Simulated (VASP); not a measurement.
**KCdN3O6: equation of state with PBE**

The system is KCdN3O6.

```
Cd K O N
1.0
     3.79435    2.19067    3.04283
    -3.79435    2.19067    3.04283
     0.00000   -4.38134    3.04283
Cd K O N
1 1 6 3
Direct
  0.10960 0.10960 0.10960
  0.63960 0.63960 0.63960
  0.16580 0.68460 0.32320
  0.68460 0.32320 0.16580
  0.32320 0.16580 0.68460
  0.16420 0.68140 0.92750
  0.68140 0.92750 0.16420
  0.92750 0.16420 0.68140
  0.17460 0.56310 0.12450
  0.56310 0.12450 0.17460
  0.12450 0.17460 0.56310
```

```
Program                : VASP 6.6.1
Task                   : equation of state
Functional             : PBE
Potentials or basis    : VASP PAW PBE potentials, release 64 (Cd, K_sv, O, N)
Cutoff                 : 520 eV
k mesh                 : 5 × 5 × 5
Occupations            : fermi-dirac, width 0.05 eV
Spin                   : no spin polarisation
Further INCAR settings : ALGO = Normal; EDIFF = 1e-07; NBANDS = 47
```

The equilibrium volume is 14.70 Å³/atom (rough: see the caveat) and the bulk modulus at fixed shape and positions is 94 GPa (rough).

Energy against volume, from the lowest point:
| volume (Å³/atom) | energy (meV/atom) |
| --- | --- |
| 12.968 | 74.77 |
| 13.244 | 50.83 |
| 13.520 | 32.10 |
| 13.796 | 18.11 |
| 14.072 | 8.38 |
| 14.348 | 2.46 |
| 14.624 | 0.00 |

All runs of the series together: 19 min on 1 thread of Intel(R) Xeon(R) Platinum 8488C (Sapphire Rapids), on a shared host.

Caveat: the minimum lies near or beyond the end of the volumes run; the standard files for N, O and F lose accuracy on very short bonds; the cell was scaled at fixed shape and fractional positions, which overstates the stiffness of a crystal with free parameters, most of all of layers and chains.
